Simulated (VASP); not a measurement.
## A VASP 6.6.1 single-point calculation on TaAgO$_{3}$

INCAR

```
ISMEAR = -1
PREC = Accurate
LWAVE = .FALSE.
LCHARG = .FALSE.
LDAUJ = 0 0 0
ISIF = 2
NELM = 97
LREAL = .FALSE.
LDAUU = 0 6.0 0
LDAUL = -1 2 -1
LDAUTYPE = 2
LMAXMIX = 4
NSW = 0
ENCUT = 520
GGA = PE
IBRION = -1
LASPH = .TRUE.
NBANDS = 21
SIGMA = 0.02
EDIFF = 1E-7
LDAU = .TRUE.
```

KPOINTS

```
KPOINTS created by Atomic Simulation Environment
0
Gamma
6 6 6
0 0 0
```

POSCAR

```
Ta Ag O
 1.0000000000000000
     4.1872337883000004    0.0000000000000000    0.0000000000000000
     0.0000000000000000    4.1872337883000004    0.0000000000000000
     0.0000000000000000    0.0000000000000000    3.8716517335999998
 Ta  Ag  O
   1   1   3
Cartesian
  0.0000000000000000  0.0000000000000000  0.0000000000000000
  2.0936168941500002  2.0936168941500002  1.9358258667999997
  0.0000000000000000  0.0000000000000000  1.9358258667999997
  0.0000000000000000  2.0936168941500002  0.0000000000000000
  2.0936168941500002  0.0000000000000000  0.0000000000000000
```

The recommended PBE PAW datasets give the neutral cell 40 valence electrons.

Command

```
mpirun -np 1 vasp_std
```

Predict the outcome of this run.

It converged. Results: gap between bands v and c on the k mesh 1.90 eV; least direct gap on the k mesh 2.49 eV; pressure -9.6 GPa. Band v is the last that the valence electrons fill when counted band by band, and c is the next.

OSZICAR

```
N       E                     dE             d eps       ncg     rms          rms(c)
DAV:   1     0.355730856669E+03    0.35573E+03   -0.22725E+04  1680   0.189E+03
DAV:   2    -0.219387461538E+02   -0.37767E+03   -0.37384E+03  2014   0.461E+02
DAV:   3    -0.456171554203E+02   -0.23678E+02   -0.23619E+02  1888   0.118E+02
DAV:   4    -0.460594690080E+02   -0.44231E+00   -0.44186E+00  1943   0.171E+01
DAV:   5    -0.460703170795E+02   -0.10848E-01   -0.10847E-01  2050   0.228E+00    0.321E+01
DAV:   6    -0.375959381783E+02    0.84744E+01   -0.64349E+01  2143   0.614E+01    0.130E+01
DAV:   7    -0.376755712405E+02   -0.79633E-01   -0.53045E+00  1783   0.165E+01    0.743E+00
DAV:   8    -0.376690151410E+02    0.65561E-02   -0.86103E-01  1995   0.643E+00    0.164E+00
DAV:   9    -0.376331714369E+02    0.35844E-01   -0.26003E-01  1964   0.325E+00    0.336E-01
DAV:  10    -0.376336472179E+02   -0.47578E-03   -0.97696E-03  1964   0.899E-01    0.194E-01
DAV:  11    -0.376338009777E+02   -0.15376E-03   -0.32977E-03  2101   0.518E-01    0.540E-02
DAV:  12    -0.376338444876E+02   -0.43510E-04   -0.38327E-04  1980   0.181E-01    0.371E-02
DAV:  13    -0.376338450514E+02   -0.56383E-06   -0.49404E-05  1962   0.593E-02    0.192E-02
DAV:  14    -0.376338494955E+02   -0.44441E-05   -0.28952E-05  2251   0.368E-02    0.710E-03
DAV:  15    -0.376338489065E+02    0.58899E-06   -0.43475E-06  2093   0.158E-02    0.215E-03
DAV:  16    -0.376338489466E+02   -0.40171E-07   -0.39286E-07  1708   0.442E-03
   1 F= -.37633849E+02 E0= -.37633849E+02  d E =-.141475E-12
```

On sound settings PBE gives a gap of 1.46 eV on its mesh and a pressure of -9.0 GPa for the intended cell.

Cost: the VASP run behind this (5 atoms in its input) took 38 s of wall time on one MPI rank of Intel Xeon Platinum 8488C. The host was shared, so the time is rough.
